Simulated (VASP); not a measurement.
# Si (P6_3/mmc) in VASP: a series of runs

Aim: see how the results for Si move with the level of theory and the settings. Levels: PBE, PBEsol. Tasks: single point.

Program: VASP 6.6.1. These are calculated values, not measurements. Logs are shortened: lines on timing, memory, paths and dates and some standing lists are left out, and cuts for length are marked.

### Step 1. The cell of the first run

Symmetry: P6_3/mmc, No. 194, hexagonal system. The conventional cell has a = 3.794 Å, b = 3.794 Å, c = 6.400 Å, α = 90.00°, β = 90.00°, γ = 120.00°. Within 3.1 Å of Si (site symmetry 3m) lie 4 Si at 2.34 to 2.38 Å.

### Step 2. Single point, PBE (biaxial strain in the a-b plane: -1.5 %, then relaxed in part)

INCAR reads:

```
  PREC = Accurate
  ENCUT = 520
  EDIFF = 1E-6
  ISMEAR = 0
  SIGMA = 0.02
  LREAL = False
  LASPH = True
  NELM = 60
  ALGO = Normal
  ISIF = 2
  LWAVE = False
  LCHARG = True
  GGA = PE
  LELF = True
  LVHAR = True
  NBANDS = 16
```

KPOINTS reads:

```
Automatic mesh
0
Gamma
  12 12 6
```

POSCAR reads:

```
Si
1.0
    3.7935114167      0.0000000000      0.0000000000
   -1.8967557084      3.2852772564      0.0000000000
    0.0000000000      0.0000000000      6.3996430175
Si
4
Direct
    0.3333333333      0.6666666667      0.0643212330
    0.6666666667      0.3333333333      0.5643212330
    0.3333333333      0.6666666667      0.4356787670
    0.6666666667      0.3333333333      0.9356787670
```

Potentials or basis: VASP PAW PBE potentials, release 64 (Si).

Run with:

```console
$ cat potpaw_PBE.64/Si/POTCAR > POTCAR
$ mpirun -np 1 vasp_std > vasp.out
```

OUTCAR:

```text
PREC = Accurate
   ENCUT = 520
   EDIFF = 1E-6
   ISMEAR = 0
   LREAL = False
   LASPH = True
   NELM = 60
   ISIF = 2
   GGA = PE

 ion  position               nearest neighbor table
   1  0.333  0.667  0.064-   4 2.34   4 2.34   4 2.34   3 2.38
   2  0.667  0.333  0.564-   3 2.34   3 2.34   3 2.34   4 2.38
   3  0.333  0.667  0.436-   2 2.34   2 2.34   2 2.34   1 2.38
   4  0.667  0.333  0.936-   1 2.34   1 2.34   1 2.34   2 2.38

  LATTYP: Found a hexagonal cell.
 ALAT       =     3.7935114167
 C/A-ratio  =     1.6869971682

  Lattice vectors:

 A1 = (   3.7935114167,   0.0000000000,   0.0000000000)
 A2 = (  -1.8967557084,   3.2852772564,   0.0000000000)
 A3 = (   0.0000000000,   0.0000000000,   6.3996430175)

Analysis of symmetry for initial positions (statically):
=====================================================================
 Subroutine PRICEL returns:
 Original cell was already a primitive cell.

 Routine SETGRP: Setting up the symmetry group for a
 hexagonal supercell.

 Subroutine GETGRP returns: Found 24 space group operations
 (whereof 12 operations were pure point group operations)
 out of a pool of 24 trial point group operations.

The static configuration has the point symmetry D_3d.
 The point group associated with its full space group is D_6h.

Analysis of symmetry for dynamics (positions and initial velocities):
=====================================================================
 Subroutine PRICEL returns:
 Original cell was already a primitive cell.

 Routine SETGRP: Setting up the symmetry group for a
 hexagonal supercell.

 Subroutine GETGRP returns: Found 24 space group operations
 (whereof 12 operations were pure point group operations)
 out of a pool of 24 trial point group operations.

The dynamic configuration has the point symmetry D_3d.
 The point group associated with its full space group is D_6h.

 Subroutine INISYM returns: Found 24 space group operations
 (whereof 12 operations are pure point group operations),
 and found     1 'primitive' translations

----------------------------------------------------------------------------------------

                                     Primitive cell

  volume of cell :      79.7571

  direct lattice vectors                    reciprocal lattice vectors
     3.793511417  0.000000000  0.000000000     0.263608011  0.152194156  0.000000000
    -1.896755708  3.285277256  0.000000000     0.000000000  0.304388312  0.000000000
     0.000000000  0.000000000  6.399643017     0.000000000  0.000000000  0.156258716

  length of vectors
     3.793511417  3.793511417  6.399643017     0.304388312  0.304388312  0.156258716

  position of ions in fractional coordinates (direct lattice)
     0.333333333  0.666666667  0.064321233
     0.666666667  0.333333333  0.564321233
     0.333333333  0.666666667  0.435678767
     0.666666667  0.333333333  0.935678767

  ion indices of the primitive-cell ions
   primitive index   ion index
                 1           1
                 2           2
                 3           3
                 4           4

----------------------------------------------------------------------------------------

 KPOINTS: Automatic mesh

Automatic generation of k-mesh.
 Grid dimensions read from file:
 generate k-points for:   12   12    6

 Generating k-lattice:

  Cartesian coordinates                     Fractional coordinates (reciprocal lattice)
     0.021967334  0.012682846  0.000000000     0.083333333  0.000000000  0.000000000
     0.000000000  0.025365693  0.000000000     0.000000000  0.083333333  0.000000000
     0.000000000  0.000000000  0.026043119     0.000000000  0.000000000  0.166666667

  Length of vectors
     0.025365693  0.025365693  0.026043119

  Shift w.r.t. Gamma in fractional coordinates (k-lattice)
     0.000000000  0.000000000  0.000000000

 Subroutine IBZKPT returns following result:
 ===========================================

 Found     76 irreducible k-points:

 Following reciprocal coordinates:
            Coordinates               Weight
  0.000000  0.000000  0.000000      1.000000
  0.083333 -0.000000  0.000000      6.000000
  0.166667  0.000000  0.000000      6.000000
  0.250000 -0.000000  0.000000      6.000000
  0.333333  0.000000  0.000000      6.000000
  0.416667  0.000000  0.000000      6.000000
[... 16 lines left out ...]
  0.250000 -0.000000  0.166667     12.000000
  0.333333  0.000000  0.166667     12.000000
 [... further k-points ...]
   k-points           NKPTS =     76   k-points in BZ     NKDIM =     76   number of bands    NBANDS=     16
   number of dos      NEDOS =    301   number of ions     NIONS =      4
   total plane-waves  NPLWV =  37632
   dimension x,y,z NGX =    28 NGY =   28 NGZ =   48
   dimension x,y,z NGXF=    56 NGYF=   56 NGZF=   96
   ions per type =               4
   NGX,Y,Z   is equivalent  to a cutoff of  12.27, 12.27, 12.47 a.u.
   NGXF,Y,Z  is equivalent  to a cutoff of  24.54, 24.54, 24.94 a.u.
 SYSTEM =  unknown system
   PREC   = accura    normal or accurate (medium, high low for compatibility)
   ISTART =      0    job   : 0-new  1-cont  2-samecut
   ICHARG =      2    charge: 1-file 2-atom 10-const
   ISPIN  =      1    spin polarized calculation?
   LNONCOLLINEAR =      F non collinear calculations
   LSORBIT =      F    spin-orbit coupling
   LASPH  =      T    aspherical Exc in radial PAW
   ENCUT  =  520.0 eV  38.22 Ry    6.18 a.u.   7.05  7.05 11.90*2*pi/ulx,y,z
   NELM   =     60;   NELMIN=  2; NELMDL= -5     # of ELM steps
   EDIFF  = 0.1E-05   stopping-criterion for ELM
   LREAL  =      F    real-space projection
   EDIFFG = 0.1E-04   stopping-criterion for IOM
   NSW    =      0    number of steps for IOM
   IBRION =     -1    ionic relax: 0-MD 1-quasi-New 2-CG
   NFREE  =      0    steps in history (QN), initial steepest desc. (CG)
   ISIF   =      2    stress and relaxation
   ISYM   =      2    0-nonsym 1-usesym 2-fastsym
   POTIM  = 0.5000    time-step for ionic-motion
   TEBEG  =    0.0;   TEEND  =   0.0 temperature during run
   PSTRESS=    0.0 pullay stress
   NELECT =      16.0000    total number of electrons
   NUPDOWN=      -1.0000    fix difference up-down
   EMIN   =  10.00;   EMAX   =-10.00  energy-range for DOS
   EFERMI =   0.00;   METHOD = LEGACY
   ISMEAR =     0;   SIGMA  =   0.02  broadening in eV -4-tet -1-fermi 0-gaus
   EFERMI_NEDOS =   21; number of points for ismear=-14 and -15
   IALGO  =     38    algorithm
   IMIX   =      4    mixing-type and parameters
     AMIX     =   0.40;   BMIX     =  1.00
     AMIX_MAG =   1.60;   BMIX_MAG =  1.00
  volume/ion in A,a.u.               =      19.94       134.56
  Fermi-wavevector in a.u.,A,eV,Ry     =   0.958352  1.811023 12.496118  0.918439
  Thomas-Fermi vector in A             =   2.087452
   LORBIT       =      0    0 simple, 1 ext, 2 COOP (PROOUT), +10 PAW based schemes
   GGA     = PE    functional components
   LHFCALC =     F    Hartree Fock is set to
   AEXX    =    0.0000 exact exchange contribution
   IVDW    =     0    specifies the selected vdW correction
   LEPSILON=     F    determine dielectric tensor
   LRPA    =     F    only Hartree local field effects (RPA)
 non-spin polarized calculation
 Gauss-broadening in eV      SIGMA  =   0.02
  energy-cutoff  :      520.00
  volume of cell :       79.76
 maximum number of plane-waves:      2176
   NGX = 15   NGY = 15   NGZ = 23

 number of electron      16.0000000 magnetization

 Free energy of the ion-electron system (eV)
  ---------------------------------------------------
  ext. energy  EPLUGINS =         0.00000000
  ---------------------------------------------------
  free energy    TOTEN  =       -21.63014609 eV

  energy without entropy =      -21.63014609  energy(sigma->0) =      -21.63014609

 E-fermi :   6.2683     XC(G=0):  -9.4236

 val. band max:        6.1768003209   @ k =   0.0000   0.0000   0.0000
 cond. band min:       6.6314434128   @ k =   0.5000  -0.0000   0.0000
 fundamental gap:      0.4546430919
 Fermi energy:         6.2682888983

 k-point     1 :       0.0000    0.0000    0.0000
  band No.  band energies     occupation
      1      -6.1309      2.00000
      2      -3.9287      2.00000
      3      -1.1727      2.00000
      4       4.7247      2.00000
      5       4.7247      2.00000
      6       5.6398      2.00000
[... 8 lines left out ...]
     15      10.3304      0.00000
     16      12.1295      0.00000

 k-point     2 :       0.0833   -0.0000    0.0000
  band No.  band energies     occupation
      1      -6.0480      2.00000
      2      -3.8442      2.00000
      3      -1.1250      2.00000
      4       4.0293      2.00000
      5       4.5477      2.00000
      6       5.5386      2.00000
[... 8 lines left out ...]
     15      10.6655      0.00000
     16      11.5910      0.00000

 k-point     3 :       0.1667    0.0000    0.0000
  band No.  band energies     occupation
      1      -5.8014      2.00000
      2      -3.5921      2.00000
      3      -1.0071      2.00000
      4       2.8121      2.00000
      5       4.1576      2.00000
      6       4.3010      2.00000
[... 8 lines left out ...]
     15      11.4922      0.00000
     16      11.8743      0.00000

 k-point     4 :       0.2500   -0.0000    0.0000
  band No.  band energies     occupation
      1      -5.3986      2.00000
      2      -3.1789      2.00000
      3      -0.9367      2.00000
      4       1.7275      2.00000
      5       2.9627      2.00000
      6       3.7487      2.00000
[... 8 lines left out ...]
     15      12.3058      0.00000
     16      12.6636      0.00000
[... 324 lines left out ...]
 k-point    22 :       0.1667    0.0000    0.1667
  band No.  band energies     occupation
      1      -5.7142      2.00000
      2      -3.9032      2.00000
      3      -0.5447      2.00000
      4       2.9023      2.00000
      5       3.8752      2.00000
      6       4.2273      2.00000
[... 8 lines left out ...]
     15      11.2782      0.00000
     16      11.9111      0.00000

 k-point    23 :       0.2500   -0.0000    0.1667
  band No.  band energies     occupation
      1      -5.3120      2.00000
      2      -3.5007      2.00000
      3      -0.5133      2.00000
      4       1.8652      2.00000
      5       2.6411      2.00000
      6       3.8195      2.00000
[... 8 lines left out ...]
     15      12.3252      0.00000
     16      12.5552      0.00000

 k-point    24 :       0.3333    0.0000    0.1667
  band No.  band energies     occupation
      1      -4.7744      2.00000
      2      -2.9709      2.00000
      3      -0.8868      2.00000
      4       1.3795      2.00000
      5       1.4816      2.00000
      6       3.4911      2.00000
[... 8 lines left out ...]
     15      13.4146      0.00000
     16      13.5080      0.00000

 [... further k-points ...]
[... 5 lines left out ...]
  --------------------------------------------------------------------------------------
  -------------------------------------------------------------------------------------
  Total        1.6761074      1.6761074     -0.0571868     -0.0000000      0.0000000     -0.0000000
  in kB       33.6700105     33.6700105     -1.1487813     -0.0000000      0.0000000     -0.0000000
  external PRESSURE =      22.0637466 kB  Pullay stress =       0.0000000 kB

 VOLUME and BASIS-vectors are now :
 -----------------------------------------------------------------------------
  energy-cutoff  :      520.00
  volume of cell :       79.76
      direct lattice vectors                 reciprocal lattice vectors
     3.793511417  0.000000000  0.000000000     0.263608011  0.152194156  0.000000000
    -1.896755708  3.285277256  0.000000000     0.000000000  0.304388312  0.000000000
     0.000000000  0.000000000  6.399643017     0.000000000  0.000000000  0.156258716

 POSITION                                       TOTAL-FORCE (eV/Angst)
 -----------------------------------------------------------------------------------
     -0.00000      2.19018      0.41163        -0.000000      0.000000     -0.002700
      1.89676      1.09509      3.61145         0.000000     -0.000000     -0.002700
     -0.00000      2.19018      2.78819        -0.000000      0.000000      0.002700
      1.89676      1.09509      5.98801         0.000000     -0.000000      0.002700
 -----------------------------------------------------------------------------------
    total drift:                               -0.000000      0.000000     -0.000000

  FREE ENERGIE OF THE ION-ELECTRON SYSTEM (eV)
  ---------------------------------------------------
  free  energy   TOTEN  =       -21.6301460928 eV

  energy  without entropy=      -21.6301460928  energy(sigma->0) =      -21.63014609
```

Wall time 1.7 min (1 thread of Intel Xeon 8259CL, shared host); peak memory 0.22 GiB.

What came out:

```yaml
Free_energy: -21.6301 eV
Pressure: 2.2 GPa
Band_gap_on_the_k_mesh: 0.45 eV, indirect (least direct gap 1.25 eV)
```

Forces in eV/Å, atoms in the order of the input:
```
Si   0.000  0.000 -0.003
Si   0.000  0.000 -0.003
Si   0.000  0.000  0.003
Si   0.000  0.000  0.003
```

Levels at points of the mesh, in eV from the valence-band top:
| k point | band 6 | band 7 | band 8 | band 9 | band 10 | band 11 |
| --- | --- | --- | --- | --- | --- | --- |
| (0.00, 0.00, 0.00) | -0.54 | 0.00 | 0.00 | 1.25 | 1.99 | 2.05 |
| (0.50, 0.00, 0.00) | -3.08 | -3.04 | -1.49 | 0.45 | 2.31 | 2.80 |
| (0.00, 0.00, 0.50) | -0.88 | -0.88 | -0.88 | 1.97 | 1.97 | 3.00 |
| (0.50, 0.00, 0.50) | -2.62 | -2.42 | -2.42 | 0.83 | 0.83 | 1.57 |

Caveat: the cell differs from its parent crystal (biaxial strain in the a-b plane: -1.5 %, then relaxed in part).

### Step 3. Single point, PBEsol

INCAR reads:

```
SYSTEM = Si
  PREC = Accurate
  ENCUT = 520
  EDIFF = 1E-6
  ISMEAR = -5
  SIGMA = 0.02
  LREAL = .False.
  LASPH = .True.
  NELM = 60
  ALGO = Normal
  ISIF = 2
  LWAVE = .False.
  LCHARG = .False.
  GGA = PS
  NBANDS = 16
```

KPOINTS reads:

```
regular mesh
0
Gamma
  12 12 6
  0 0 0
```

POSCAR is that of step 2.

Potentials or basis: VASP PAW PBE potentials, release 64 (Si).

Run with:

```console
$ cat potpaw_PBE.64/Si/POTCAR > POTCAR
$ mpirun -np 1 vasp_std > vasp.out
```

Run time: 82 s. Hardware: 1 thread of Intel Xeon 8259CL, shared host; peak memory 0.22 GiB.

Results (log left out):

```yaml
Free_energy: -22.9367 eV
Pressure: 0.5 GPa
Band_gap_on_the_k_mesh: 0.33 eV, indirect (least direct gap 1.17 eV)
```

Stress tensor (GPa, compression positive):
```
 1.64  0.00  0.00
 0.00  1.64  0.00
 0.00  0.00 -1.75
```

Levels at points of the mesh, in eV from the valence-band top:
```tsv
k point	band 6	band 7	band 8	band 9	band 10	band 11
(0.00, 0.00, 0.00)	-0.54	0.00	0.00	1.17	1.94	1.99
(0.50, 0.00, 0.00)	-3.14	-3.06	-1.50	0.33	2.23	2.70
(0.00, 0.00, 0.50)	-0.89	-0.89	-0.89	1.90	1.90	2.95
(0.50, 0.00, 0.50)	-2.64	-2.45	-2.45	0.73	0.73	1.47
```

Caveat: the PAW data sets were made with another functional, which shifts forces and pressure a little. A k mesh can miss the band edges.

### Step 4. Single point, PBE

INCAR reads:

```
SYSTEM = Si
PREC = Accurate
ENCUT = 520
EDIFF = 1E-6
ISMEAR = 0
SIGMA = 0.02
LREAL = .False.
LASPH = .True.
NELM = 80
ALGO = Normal
ISIF = 2
LWAVE = .False.
LCHARG = .False.
GGA = PE
NBANDS = 16
```

KPOINTS is that of step 3.

POSCAR is that of step 3.

Run with:

```console
$ cat potpaw_PBE.64/Si/POTCAR > POTCAR
$ mpirun -np 1 vasp_std > vasp.out
```

It took 95 s on 1 thread of Intel Xeon 8259CL, shared host; peak memory 0.22 GiB.

It converged, with:

```yaml
Free_energy: -21.6301 eV
Pressure: 2.2 GPa
Band_gap_on_the_k_mesh: 0.45 eV, indirect (least direct gap 1.25 eV)
```

Forces in eV/Å, atoms in the order of the input:
```
Si   0.000  0.000 -0.003
Si   0.000  0.000 -0.003
Si   0.000  0.000  0.003
Si   0.000  0.000  0.003
```

Stress tensor (GPa, compression positive):
```
 3.37  0.00  0.00
 0.00  3.37  0.00
 0.00  0.00 -0.11
```

Levels at points of the mesh, in eV from the valence-band top:
```tsv
k point	band 5	band 6	band 7	band 8	band 9	band 10	band 11	band 12
(0.00, 0.00, 0.00)	-1.45	-0.54	0.00	0.00	1.25	1.99	2.05	2.05
(0.50, 0.00, 0.00)	-4.76	-3.08	-3.04	-1.49	0.45	2.31	2.80	3.09
(0.00, 0.00, 0.50)	-0.88	-0.88	-0.88	-0.88	1.97	1.97	3.00	3.00
(0.50, 0.00, 0.50)	-2.62	-2.62	-2.42	-2.42	0.83	0.83	1.57	1.57
```

### Step 5. Single point, PBE (biaxial strain in the a-b plane: -1.5 %)

INCAR reads:

```
SYSTEM = Si
PREC = Accurate
ENCUT = 520
EDIFF = 1E-6
ISMEAR = 0
SIGMA = 0.02
LREAL = .FALSE.
LASPH = .TRUE.
NELM = 60
ALGO = Normal
ISIF = 2
LWAVE = .FALSE.
LCHARG = .FALSE.
GGA = PE
NBANDS = 16
```

KPOINTS reads:

```
Automatic mesh
0
G
  12 12 6
  0 0 0
```

POSCAR reads:

```
Si
1.0
    3.7935114167      0.0000000000      0.0000000000
   -1.8967557084      3.2852772564      0.0000000000
    0.0000000000      0.0000000000      6.4223079304
Si
4
Direct
    0.3333333333      0.6666666667      0.0629309404
    0.6666666667      0.3333333333      0.5629309404
    0.3333333333      0.6666666667      0.4370690596
    0.6666666667      0.3333333333      0.9370690596
```

Run with:

```console
$ cat potpaw_PBE.64/Si/POTCAR > POTCAR
$ mpirun -np 1 vasp_std > vasp.out
```

Run time: 93 s. Hardware: 1 thread of Intel Xeon 8259CL, shared host; peak memory 0.22 GiB.

Results (log left out):

```
Free energy            : -21.6241 eV
Pressure               : 2.0 GPa
Largest force          : 0.255 eV/Å
Band gap on the k mesh : 0.51 eV, indirect (least direct gap 1.31 eV)
```

Forces in eV/Å, atoms in the order of the input:
```
Si   0.000  0.000  0.255
Si   0.000  0.000  0.255
Si   0.000  0.000 -0.255
Si   0.000  0.000 -0.255
```

Stress tensor (GPa, compression positive):
```
 3.73  0.00  0.00
 0.00  3.73  0.00
 0.00  0.00 -1.56
```

Levels at points of the mesh, in eV from the valence-band top:
| k point | band 6 | band 7 | band 8 | band 9 | band 10 | band 11 |
| --- | --- | --- | --- | --- | --- | --- |
| (0.00, 0.00, 0.00) | -0.39 | 0.00 | 0.00 | 1.31 | 1.93 | 2.14 |
| (0.50, 0.00, 0.00) | -2.98 | -2.96 | -1.49 | 0.51 | 2.32 | 2.93 |
| (0.00, 0.00, 0.50) | -0.84 | -0.84 | -0.84 | 2.02 | 2.02 | 3.06 |
| (0.50, 0.00, 0.50) | -2.52 | -2.38 | -2.38 | 0.90 | 0.90 | 1.59 |

Caveat: the cell differs from its parent crystal (biaxial strain in the a-b plane: -1.5 %). A k mesh can miss the band edges.

(Continued in part 2 of 2.)
